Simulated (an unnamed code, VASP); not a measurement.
**CaBr2 in two plane-wave programs**

One calculation is typed for both programs; each brings its own data sets and cutoff. How far apart do they land?

Main program and level: unnamed code; plane waves, with VASP 6.6.1 beside it; single point at LDA.

## (1) Starting point

Symmetry: P4_2/mnm, No. 136, tetragonal system. The conventional cell has a = 6.808 Å, b = 6.808 Å, c = 4.380 Å, α = 90.00°, β = 90.00°, γ = 90.00°. Br has 3 Ca at 2.90 to 2.91 Å nearest. Nearest to Ca lie 6 Br at 2.90 to 2.91 Å. Farther neighbours and most contacts between anions are not listed.

As a file:

```xyz
6
Lattice="6.8081 0.0000 0.0000 0.0000 6.8081 0.0000 0.0000 0.0000 4.3799" Properties=species:S:1:pos:R:3 pbc="T T T"
Br    1.3461    5.4620    2.1899
Br    2.0580    2.0580    0.0000
Br    4.7502    4.7502    0.0000
Br    5.4620    1.3461    2.1899
Ca    3.4041    3.4041    2.1899
Ca    0.0000    0.0000    0.0000
```

## (2) VASP: single point, LDA

With cell and atoms fixed, the geometry can't cause a difference; cores, projectors, grids and the points listed under the comparison can.

Lines of VASP's logs that name or quote its potential files are left out.

The input, INCAR:

```
SYSTEM = CaBr2
PREC = Accurate
ENCUT = 400
EDIFF = 1E-07
NELM = 100
ISMEAR = 0
SIGMA = 0.01
LREAL = .FALSE.
ALGO = Normal
GGA = CA
NBANDS = 30
LORBIT = 11
LWAVE = .FALSE.
LCHARG = .FALSE.
KPAR = 4
```

The input, POSCAR:

```
CaBr2
1.0
    6.8081247400      0.0000000000      0.0000000000
    0.0000000000      6.8081247400      0.0000000000
    0.0000000000      0.0000000000      4.3798669300
Br Ca
4 2
Direct
    0.1977190200      0.8022809800      0.5000000000
    0.3022809800      0.3022809800      0.0000000000
    0.6977190200      0.6977190200      0.0000000000
    0.8022809800      0.1977190200      0.5000000000
    0.5000000000      0.5000000000      0.5000000000
    0.0000000000      0.0000000000      0.0000000000
```

The input, KPOINTS:

```
Automatic mesh
0
Gamma
3 3 4
0 0 0
```

The projector-augmented-wave data sets are Br and Ca_sv (PBE family, release 64).

On the command line:

```bash
$ mpirun -np 4 vasp_std
```

Numbers of over 12 decimals in the logs are rounded to 6 here.

Log:

```text
[banner, memory and clock lines left out]
running    4 mpi-ranks, on    1 nodes
 distrk:  each k-point on    1 cores,    4 groups
 distr:  one band on    1 cores,    1 groups

 POSCAR found type information on POSCAR BrCa
 POSCAR found :  2 types and       6 ions
|                                                                             |
|               ----> ADVICE to this user running VASP <----                  |
|                                                                             |
|     You enforced a specific xc type in the INCAR file but a different       |
|     [... a line on the potential file left out ...]
|     I HOPE YOU KNOW WHAT YOU ARE DOING!                                     |
|                                                                             |

 LDA part: xc-table for (Slater(with rela. corr.)+CA(PZ))
 , standard interpolation
 POSCAR, INCAR and KPOINTS ok, starting setup
 FFT: planning ... GRIDC
 FFT: planning ... GRID_SOFT
 FFT: planning ... GRID
 WAVECAR not read
 entering main loop
       N       E                     dE             d eps       ncg     rms          rms(c)
DAV:   1     0.373532234341E+03    0.37353E+03   -0.18698E+04   548   0.115E+03
DAV:   2     0.506169852575E+01   -0.36847E+03   -0.35912E+03   698   0.308E+02
DAV:   3    -0.242906363587E+02   -0.29352E+02   -0.29241E+02   780   0.806E+01
DAV:   4    -0.255197800108E+02   -0.12291E+01   -0.12260E+01   880   0.156E+01
DAV:   5    -0.255645119045E+02   -0.44732E-01   -0.44718E-01   788   0.205E+00    0.595E+00
DAV:   6    -0.253167159868E+02    0.24780E+00   -0.55838E-01   658   0.295E+00    0.346E+00
DAV:   7    -0.252817528826E+02    0.34963E-01   -0.30010E-01   738   0.247E+00    0.781E-01
DAV:   8    -0.252809314375E+02    0.82145E-03   -0.32869E-02   738   0.812E-01    0.132E-01
DAV:   9    -0.252813159580E+02   -0.38452E-03   -0.20446E-03   864   0.187E-01    0.720E-02
DAV:  10    -0.252814020568E+02   -0.86099E-04   -0.18033E-04   730   0.631E-02    0.131E-02
DAV:  11    -0.252814038029E+02   -0.17460E-05   -0.14367E-05   856   0.196E-02    0.723E-03
DAV:  12    -0.252814041224E+02   -0.31957E-06   -0.11351E-06   666   0.488E-03    0.262E-03
DAV:  13    -0.252814041790E+02   -0.56595E-07   -0.45609E-07   576   0.324E-03
   1 F= -.25281404E+02 E0= -.25281404E+02  d E =-.101996E-21
```

OUTCAR, selected parts (step 2):

```text
ion  position               nearest neighbor table
   1  0.198  0.802  0.500-   6 2.90   6 2.90   5 2.91
   2  0.302  0.302  0.000-   5 2.90   5 2.90   6 2.91
   3  0.698  0.698  0.000-   5 2.90   5 2.90   6 2.91
   4  0.802  0.198  0.500-   6 2.90   6 2.90   5 2.91
   5  0.500  0.500  0.500-   2 2.90   3 2.90   2 2.90   3 2.90   1 2.91   4 2.91
   6  0.000  0.000  0.000-   1 2.90   4 2.90   1 2.90   4 2.90   3 2.91   2 2.91

  LATTYP: Found a simple tetragonal cell.
 ALAT       =     6.8081247400
 C/A-ratio  =     0.6433294185

 Subroutine GETGRP returns: Found 16 space group operations
 (whereof  8 operations were pure point group operations)

The static configuration has the point symmetry D_2h.
 The point group associated with its full space group is D_4h.

 Found      9 irreducible k-points:

   k-points           NKPTS =      9   k-points in BZ     NKDIM =      9   number of bands    NBANDS=     30

   dimension x,y,z NGX =    48 NGY =   48 NGZ =   30
   dimension x,y,z NGXF=    96 NGYF=   96 NGZF=   60

   ENCUT  =  400.0 eV  29.40 Ry    5.42 a.u.  11.10 11.10  7.14*2*pi/ulx,y,z

   NELECT =      48.0000    total number of electrons

 k-points in reciprocal lattice and weights: Automatic mesh
   0.00000000  0.00000000  0.00000000       0.028
   0.33333333  0.00000000  0.00000000       0.111
   0.33333333  0.33333333  0.00000000       0.111
   0.00000000  0.00000000  0.25000000       0.056
   0.33333333  0.00000000  0.25000000       0.222
   0.33333333  0.33333333  0.25000000       0.222
   0.00000000  0.00000000  0.50000000       0.028
   0.33333333  0.00000000  0.50000000       0.111
   0.33333333  0.33333333  0.50000000       0.111

 average (electrostatic) potential at core
       1 -64.3970       2 -64.3970       3 -64.3970       4 -64.3970       5 -48.4355
       6 -48.4355

 E-fermi :  -0.6640

 k-point     1 :       0.0000    0.0000    0.0000
  band No.  band energies     occupation
    ...
     20      -2.0219      2.00000
     21      -1.2438      2.00000
     22      -0.9986      2.00000
     23      -0.9986      2.00000
     24      -0.7287      2.00000
     25       3.4317      0.00000
     26       3.4670      0.00000
     27       3.9369      0.00000
     28       4.3870      0.00000
     29       4.4199      0.00000
    ...

 k-point     2 :       0.3333    0.0000    0.0000
  band No.  band energies     occupation
    ...
     20      -1.7838      2.00000
     21      -1.6559      2.00000
     22      -1.4291      2.00000
     23      -1.1100      2.00000
     24      -0.9456      2.00000
     25       3.7319      0.00000
     26       3.8903      0.00000
     27       4.3601      0.00000
     28       4.5701      0.00000
     29       4.6237      0.00000
    ...

 k-point     3 :       0.3333    0.3333    0.0000
  band No.  band energies     occupation
    ...
     20      -1.7282      2.00000
     21      -1.6231      2.00000
     22      -1.5394      2.00000
     23      -1.3269      2.00000
     24      -1.1198      2.00000
     25       3.7290      0.00000
     26       3.9119      0.00000
     27       4.4451      0.00000
     28       4.4618      0.00000
     29       4.6111      0.00000
    ...

  Total       -2.8505604     -2.8505604     -3.2783563      0.0000000      0.0000000      0.0000000
  in kB      -22.4970151    -22.4970151    -25.8732394      0.0000000      0.0000000      0.0000000
  external PRESSURE =     -23.6224232 kB  Pullay stress =       0.0000000 kB

  energy-cutoff  :      400.00
  volume of cell :      203.01
      direct lattice vectors                 reciprocal lattice vectors
     6.808124740  0.000000000  0.000000000     0.146883325  0.000000000  0.000000000
     0.000000000  6.808124740  0.000000000     0.000000000  0.146883325  0.000000000
     0.000000000  0.000000000  4.379866930     0.000000000  0.000000000  0.228317439

 POSITION                                       TOTAL-FORCE (eV/Angst)
 -----------------------------------------------------------------------------------
      1.34610      5.46203      2.18993        -0.051673      0.051673      0.000000
      2.05797      2.05797      0.00000         0.051673      0.051673      0.000000
      4.75016      4.75016      0.00000        -0.051673     -0.051673     -0.000000
      5.46203      1.34610      2.18993         0.051673     -0.051673     -0.000000
      3.40406      3.40406      2.18993         0.000000      0.000000      0.000000
      0.00000      0.00000      0.00000         0.000000      0.000000      0.000000
 -----------------------------------------------------------------------------------
    total drift:                                0.000000     -0.000000      0.000000

  FREE ENERGIE OF THE ION-ELECTRON SYSTEM (eV)
  ---------------------------------------------------
  free  energy   TOTEN  =       -25.2814041790 eV

  energy  without entropy=      -25.2814041790  energy(sigma->0) =      -25.28140418

 total charge
# of ion       s       p       d       tot
------------------------------------------
    1        1.593   3.267   0.004   4.864
    2        1.593   3.267   0.004   4.864
    3        1.593   3.267   0.004   4.864
    4        1.593   3.267   0.004   4.864
    5        2.027   5.840   0.216   8.083
    6        2.027   5.840   0.216   8.083
--------------------------------------------------
tot         10.427  24.747   0.447  35.620

[... 3 further parts left out ...]
```

The PAW data sets were made with PBE, though LDA sets exist; this is a small mismatch.

## (3) the unnamed code: single point, LDA

The unnamed code runs on its default PAW (the set named soft_2) files.

The same cell, functional (in two slightly different forms), mesh and smearing now go to the unnamed code, which takes its cutoff from its data sets.

The input, input.yaml:

```yaml
crystal:
  lattice:
    - [6.80812474, 0.0, 0.0]
    - [0.0, 6.80812474, 0.0]
    - [0.0, 0.0, 4.37986693]
  atoms:
    - { symbol: Br, position: [0.19771902, 0.80228098, 0.5] }
    - { symbol: Br, position: [0.30228098, 0.30228098, 0.0] }
    - { symbol: Br, position: [0.69771902, 0.69771902, 0.0] }
    - { symbol: Br, position: [0.80228098, 0.19771902, 0.5] }
    - { symbol: Ca, position: [0.5, 0.5, 0.5] }
    - { symbol: Ca, position: [0.0, 0.0, 0.0] }
hamiltonian:
  xc: lda
  pseudopotentials: { kind: paw }
kpoints:
  mp_grid: { grid: [3, 3, 4] }
scf:
  occupations: { method: gaussian, width: 0.01 }
  n_extra_bands: 5
output:
  forces: true
  stress: true
  eigenvalues: true
```

On the command line:

```bash
$ dft run input.yaml --threads 4 --pin off --max-ram 9216MiB --backend cpu --events-out ev --progress --plain --runs-dir out
```

Log:

```text
scf.n_extra_bands = 5 over 24 filled bands (N_el = 48.0): the run solves 29 bands
Engine: dft, aarch64-unknown-linux-gnu
Pseudopotentials: kind: paw
Pseudopotential: Br, paw, valence charge 7, recommended cutoff 420 eV (normal), Br.paw
Pseudopotential: Ca, paw, valence charge 10, recommended cutoff 420 eV (normal), Ca.paw
Functional definition: SPW92
  exchange = slater_x
  correlation = pw_c
Crystal: 6 atoms, lattice volume = 203.009 Å³
Basis set: ecut = 420 eV, 4011 PW (Γ)
Bands: 29, of which v1, the nominal top of the filled ones, is band 24 counted from 1 (23 counted from 0)
Symmetry: 16 space group operations
Space group: P42/mnm (ITA 136), of the structure as read, at distance tolerance 5.9e-5 Å
k-points: 9 of 36
Non-local potential: Br, projectors of the file, l = 0: 2, l = 1: 2, l = 2: 2
Non-local potential: Ca, projectors of the file, l = 0: 3, l = 1: 2, l = 2: 2
PAW form: soft (Blöchl's): semilocal exchange-correlation on the pseudo side does not see the compensation charge
PAW frozen core: Br, regenerated for the run's functional, and the local potential with it (the file was generated under x = pbe(κ = 0.804, μ = 0.219515), c = pbe(β = 0.066725))
PAW frozen core: Ca, regenerated for the run's functional, and the local potential with it (the file was generated under x = pbe(κ = 0.804, μ = 0.219515), c = pbe(β = 0.066725))
PAW one-centre angular grid: Br, 110 points (default); XC on 64 Gauss nodes
PAW one-centre angular grid: Ca, 110 points (default); XC on 64 Gauss nodes
Initial density: superposition of atomic densities (neutral atoms: chi_scale 0, normalization atom), corrected by the library's trained network
Initial wavefunctions: pseudopotential atomic-orbital guess
Functional: x = slater, c = lda
SCF iter   1: F=—  HF=-14332.744684 eV  |F-HF|=—  |Δ(HF+E_count)|=         —  Δρ=4.12e-3  dr2=2.25e-2  ethr=1.77e-3  ⟨swp⟩=11.2  Hψ=1563  notcnv=0
preconditioner: auto → Resta (q_TF=auto, 2.145 Å⁻¹)  ε∞=3.5  [insulator: Δε(μ)=4.117 eV  Ē_g=9.360 eV  σ=0.010 eV  W_gap=1.00  n_scr=38 (ndim 8)  ℏωp=14.7 eV  f_vac=0.068  D(μ)=0.00/eV (n_scr^D=0)  ε∞_Penn≈3.5]
SCF iter   2: F=—  HF=-14332.742712 eV  |F-HF|=—  |Δ(HF+E_count)|=   1.97e-3  Δρ=2.34e-3  dr2=8.79e-3  ethr=4.70e-5  ⟨swp⟩=3.2  Hψ=499  notcnv=0  defer=7
SCF iter   3: F=—  HF=-14332.741295 eV  |F-HF|=—  |Δ(HF+E_count)|=   1.42e-3  Δρ=3.97e-4  dr2=4.46e-4  ethr=1.83e-5  ⟨swp⟩=2.2  Hψ=402  notcnv=0  defer=7
SCF iter   4: F=—  HF=-14332.741181 eV  |F-HF|=—  |Δ(HF+E_count)|=   1.14e-4  Δρ=1.41e-4  dr2=4.73e-5  ethr=9.30e-7  ⟨swp⟩=2.0  Hψ=400  notcnv=0  defer=7
SCF iter   5: F=—  HF=-14332.741188 eV  |F-HF|=—  |Δ(HF+E_count)|=   6.81e-6  Δρ=2.59e-5  dr2=2.24e-6  ethr=9.85e-8  ⟨swp⟩=2.1  Hψ=396  notcnv=0  defer=7
SCF iter   6: F=—  HF=-14332.741189 eV  |F-HF|=—  |Δ(HF+E_count)|=   1.11e-6  Δρ=5.14e-6  dr2=1.03e-7  ethr=4.67e-9  ⟨swp⟩=2.0  Hψ=362  notcnv=0  defer=7
SCF iter   7: F=-14332.741189 eV  HF=-14332.741189 eV  |F-HF|=3.27e-11  |Δ(HF+E_count)|=   6.29e-8  Δρ=9.79e-7  dr2=3.80e-9  ethr=2.08e-10  ⟨swp⟩=8.7  Hψ=1096  notcnv=0
SCF 1 converged in 7 iterations: F = -14332.741189 eV  dr2 = 3.80e-9
  greatest PAW one-centre occupation: 0.996 electrons in one spin orbital (limit 2), on the Ca atom at site 5 (counted from 0), in its partial waves of l = 0
SCF converged after 7 iterations
Free energy (F): -14332.741189 eV
Harris-Foulkes:  -14332.741189 eV  (|F-HF|=3.27e-11)
Internal energy: -14332.741189 eV  (E = F + TS)
E sigma→0 (E₀):  -14332.741189 eV
Fermi energy:    3.823841 eV
--- Per-component energies (eV) ---
  E_band       = -451.935712
  E_kinetic    = 1089.680660
  E_local      = -2834.638946  (includes V_loc(G=0)·N_el)
  E_nonlocal   = 420.542468
  E_hartree    = 906.710707
  E_xc         = -1316.567615
  E_vxc        = -760.890896  (∫ρ·V_xc dr)
  E_paw        = -10274.871426  (= ΣΔE_a)
  E_vpaw       = -180.052286  (= ΣTr[D̂ρ^β])
  E_aug_tail   = -0.000010  (compensation charges beyond the density's cutoff)
  E_ewald      = -2324.989404
  E_core_change = 1.392377  (= ΣΔE_core)
  E_smearing   = -0.000000  (= −TS)
  E_closure    = 0.000000  (closes the sum)
  Σ components = -14332.741189   (vs F -14332.741189, Δ=0.00e0)
--- Forces (eV/Å), atoms counted from 1 ---
  atom   1  Br    -0.05655323     0.05655323     0.00000000
  atom   2  Br     0.05655323     0.05655323     0.00000000
  atom   3  Br    -0.05655323    -0.05655323     0.00000000
  atom   4  Br     0.05655323    -0.05655323     0.00000000
  atom   5  Ca     0.00000000     0.00000000     0.00000000
  atom   6  Ca     0.00000000    -0.00000000     0.00000000
  max |Σ_I F_I| component: 6.94e-18 eV/Å
--- Stress (GPa, compression-positive) ---
       -2.318436       0.000000       0.000000
        0.000000      -2.318436       0.000000
        0.000000       0.000000      -2.686825
  P = ⅓ Tr σ = -2.4412 GPa (-24.412 kbar)
--- Band table (eV; the first three rows and the last of 9) ---
  k-point 0: bands = [... 20 lower, 1.2341, 1.4795, 1.4795, 1.7504, 5.8973, 5.9605, 6.4296, 6.8800, ... 1 higher]
  k-point 1: bands = [... 20 lower, 0.5428, 1.2241, 1.2241, 1.4996, 6.5980, 6.7637, 6.7769, 6.8592, ... 1 higher]
  k-point 2: bands = [... 20 lower, 0.8124, 0.8124, 0.9879, 0.9879, 6.9992, 6.9992, 7.0738, 7.0738, ... 1 higher]
  k-point 8: bands = [... 20 lower, 1.0833, 1.1168, 1.2072, 1.2667, 6.4480, 6.7075, 6.8162, 7.3192, ... 1 higher]
```

It took 1.4 s on 4 threads of Arm Neoverse V2, shared host; peak memory 0.44 GiB.

The run ends at a pressure of -2.44 GPa, with forces up to 0.080 eV/Å.

## (4) Comparison

Known differences besides the PAW data sets themselves: the two LDA forms differ slightly; the cutoff is 420 eV in the unnamed code and 400 eV in VASP; the unnamed code makes its cores anew for this functional, VASP keeps those of its PBE data sets. Total energies have different zeros and are not compared.

Both answers:

```
              quantity  unnamed  VASP  difference
        pressure (GPa)   -2.44  -2.36       -0.08
gap on the k mesh (eV)   4.147  4.160      -0.014
```

Forces (eV/Å; atoms numbered as in POSCAR):

```
atom        unnamed x, y, z           VASP x, y, z
 Br1   -0.057, 0.057, 0.000   -0.052, 0.052, 0.000
 Br2    0.057, 0.057, 0.000    0.052, 0.052, 0.000
 Br3  -0.057, -0.057, 0.000  -0.052, -0.052, 0.000
 Br4   0.057, -0.057, 0.000   0.052, -0.052, 0.000
 Ca5    0.000, 0.000, 0.000    0.000, 0.000, 0.000
 Ca6    0.000, 0.000, 0.000    0.000, 0.000, 0.000
```

The forces differ by 3.2 meV/Å r.m.s., which is 9.4 % of the r.m.s. force of 0.03 eV/Å (both taken over all components). The unnamed code's pressure holds a Pulay correction of 0.02 GPa; VASP's holds none.

## (5) Looking for the cause

An all-electron run, which needs no data sets, serves as referee.

```
                              run  r.m.s. force difference (meV/Å)
                         as above                              3.2
The unnamed code's all-electron LAPW method                              3.4
```

The further unnamed-code run took 6.5 s on 4 threads of Arm Neoverse V2, shared host.

## (6) Summary of results

- r.m.s. force difference (single point, LDA): 3.2 meV/Å

The r.m.s. force difference is 3.2 meV/Å (single point, LDA), within the 12 meV/Å picked in this series as the mark of a large difference. For single point, LDA: no further run halves the r.m.s. force difference; only the unnamed code's side was varied. The all-electron run, which needs no data set, lies 3.4 meV/Å from VASP, against 3.2 for the unnamed code's PAW result. Differences of this kind measure data sets and numerical settings, not the functional's error against experiment.

[Lines on the potential files, build, host, timing and source positions are cut from VASP's logs without a mark.]

[Logs are printed without paths, hosts, clocks, repeated set-up lines and the standing remarks that a program may print on its own settings, such as how far it seeks lower states.]

[Hosts, paths, dates, database ids (printed as entryN), source tags and the programs' standing remarks are cut or masked in the printed files.]
